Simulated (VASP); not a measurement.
## A VASP 6.6.1 single-point calculation on ScF3

INCAR

```
SIGMA = 0.005
LASPH = .TRUE.
LCHARG = .FALSE.
LWAVE = .FALSE.
GGA = PE
ISIF = 2
PREC = Accurate
LREAL = .FALSE.
EDIFF = 1E-7
ENCUT = 520
NBANDS = 24
IBRION = -1
NELM = 120
NSW = 0
ISMEAR = 2
```

KPOINTS

```
KPOINTS created by Atomic Simulation Environment
0
Gamma
6 6 6
0 0 0
```

POSCAR

```
Sc F
 1.0000000000000000
     4.0297560033000002    0.0000000000000000    0.0000000000000000
     0.0000000000000000    4.0297560033000002    0.0000000000000000
     0.0000000000000000    0.0000000000000000    4.2312438035000000
 Sc  F
   1   3
Cartesian
  0.0000000000000000  0.0000000000000000  0.0000000000000000
  2.0148780016499996  0.0000000000000000  0.0000000000000000
  0.0000000000000000  2.0148780016499996  0.0000000000000000
  0.0000000000000000  0.0000000000000000  2.1156219017500000
```

The recommended PBE PAW datasets give the neutral cell 32 valence electrons.

Command

```
mpirun -np 1 vasp_std
```

OSZICAR

```
N       E                     dE             d eps       ncg     rms          rms(c)
DAV:   1     0.398737988295E+03    0.39874E+03   -0.15375E+04  1928   0.135E+03
DAV:   2     0.262917948453E+01   -0.39611E+03   -0.37154E+03  2440   0.418E+02
DAV:   3    -0.314298649075E+02   -0.34059E+02   -0.33645E+02  2632   0.146E+02
DAV:   4    -0.323451256296E+02   -0.91526E+00   -0.91489E+00  2168   0.236E+01
DAV:   5    -0.323740672720E+02   -0.28942E-01   -0.28933E-01  2720   0.418E+00    0.153E+01
DAV:   6    -0.275886431019E+02    0.47854E+01   -0.13426E+01  2880   0.471E+01    0.635E+00
DAV:   7    -0.275169470980E+02    0.71696E-01   -0.87523E-01  2376   0.712E+00    0.370E+00
DAV:   8    -0.274875794468E+02    0.29368E-01   -0.30290E-01  2840   0.551E+00    0.805E-01
DAV:   9    -0.274943817438E+02   -0.68023E-02   -0.21328E-01  2656   0.322E+00    0.112E+00
DAV:  10    -0.274788979771E+02    0.15484E-01   -0.54256E-02  2592   0.215E+00    0.206E-01
DAV:  11    -0.274789337869E+02   -0.35810E-04   -0.19800E-03  2656   0.517E-01    0.447E-02
DAV:  12    -0.274789023603E+02    0.31427E-04   -0.73203E-05  2264   0.936E-02    0.142E-02
DAV:  13    -0.274789017594E+02    0.60093E-06   -0.10249E-05  2840   0.446E-02    0.105E-02
DAV:  14    -0.274789006119E+02    0.11475E-05   -0.68603E-06  2368   0.203E-02    0.101E-03
DAV:  15    -0.274789007650E+02   -0.15311E-06   -0.66490E-08  1688   0.388E-03    0.107E-03
DAV:  16    -0.274789007312E+02    0.33812E-07   -0.53517E-08  1464   0.511E-03
   1 F= -.27478901E+02 E0= -.27478901E+02  d E =-.364303E-49
```

From OUTCAR

```
k-points           NKPTS =     40   k-points in BZ     NKDIM =     40   number of bands    NBANDS=     24

   NELECT =      32.0000    total number of electrons

   dimension x,y,z NGX =    30 NGY =   30 NGZ =   32
   dimension x,y,z NGXF=    60 NGYF=   60 NGZF=   64

  energy-cutoff  :      520.00
  volume of cell :       68.71
      direct lattice vectors                 reciprocal lattice vectors
     4.029756003  0.000000000  0.000000000     0.248153982  0.000000000  0.000000000
     0.000000000  4.029756003  0.000000000     0.000000000  0.248153982  0.000000000
     0.000000000  0.000000000  4.231243803     0.000000000  0.000000000  0.236337126

 k-points in reciprocal lattice and weights: KPOINTS created by Atomic Simulation Env
   0.00000000  0.00000000  0.00000000       0.005
   0.16666667  0.00000000  0.00000000       0.019
   0.33333333  0.00000000  0.00000000       0.019
   0.50000000  0.00000000  0.00000000       0.009
   0.16666667  0.16666667  0.00000000       0.019
   0.33333333  0.16666667  0.00000000       0.037
   0.50000000  0.16666667  0.00000000       0.019
   0.33333333  0.33333333  0.00000000       0.019
   ...

 E-fermi :  -3.5836

 k-point     1 :       0.0000    0.0000    0.0000
  band No.  band energies     occupation
      1     -50.1421      2.00000
      2     -28.7893      2.00000
      3     -28.7893      2.00000
      4     -28.7095      2.00000
      5     -23.9114      2.00000
      6     -23.7200      2.00000
      7     -23.0324      2.00000
      8      -5.5585      2.00000
      9      -5.5585      2.00000
     10      -5.4493      2.00000
     11      -4.5084      2.00000
     12      -4.4740      2.00000
     13      -4.4740      2.00000
     14      -4.2437      2.00000
     15      -3.9252      2.00000
     16      -3.9252      2.00000
     17       2.2098      0.00000
     18       2.2268      0.00000
     19       2.2268      0.00000
     20       3.4139      0.00000
     21       3.7668      0.00000
     22       4.0409      0.00000
     23      11.9723      0.00000
     24      12.2983      0.00000

 k-point     2 :       0.1667    0.0000    0.0000
  band No.  band energies     occupation
      1     -50.1410      2.00000
      2     -28.8938      2.00000
      3     -28.7883      2.00000
      4     -28.7085      2.00000
      5     -23.8446      2.00000
      6     -23.5794      2.00000
      7     -23.0308      2.00000
      8      -5.8885      2.00000
      9      -5.5280      2.00000
     10      -5.4168      2.00000
     11      -4.6473      2.00000
     12      -4.5997      2.00000
     13      -4.5979      2.00000
     14      -4.2813      2.00000
     15      -4.0022      2.00000
     16      -3.9244      2.00000
     17       2.2362      0.00000
     18       2.4231      0.00000
     19       2.4404      0.00000
     20       3.4795      0.00000
     21       4.0543      0.00000
     22       4.5085      0.00000
     23      10.6604      0.00000
     24      12.2725      0.00000

 ...

  Total        0.7988519      0.7988519     -3.1844989      0.0000000     -0.0000000      0.0000000
  in kB       18.6273609     18.6273609    -74.2550731      0.0000000     -0.0000000      0.0000000
  external PRESSURE =     -12.3334505 kB  Pullay stress =       0.0000000 kB

 POSITION                                       TOTAL-FORCE (eV/Angst)
 -----------------------------------------------------------------------------------
      0.00000      0.00000      0.00000         0.000000      0.000000      0.000000
      2.01488      0.00000      0.00000         0.000000      0.000000      0.000000
      0.00000      2.01488      0.00000         0.000000      0.000000      0.000000
      0.00000      0.00000      2.11562         0.000000      0.000000      0.000000
 -----------------------------------------------------------------------------------
    total drift:                                0.000000      0.000000      0.000000

  FREE ENERGIE OF THE ION-ELECTRON SYSTEM (eV)
  ---------------------------------------------------
  free  energy   TOTEN  =       -27.4789007312 eV

  energy  without entropy=      -27.4789007312  energy(sigma->0) =      -27.47890073
```

It converged. Results: gap between bands v and c on the k mesh 5.85 eV; least direct gap on the k mesh 6.13 eV; pressure -1.2 GPa. Band v is the last that the valence electrons fill when counted band by band, and c is the next.

On sound settings PBE gives a gap of 5.85 eV on its mesh and a pressure of -1.2 GPa for the intended cell.

The run took about 62 s on one core of a shared host (Intel Xeon Platinum 8488C) and held 0.21 GiB at most.
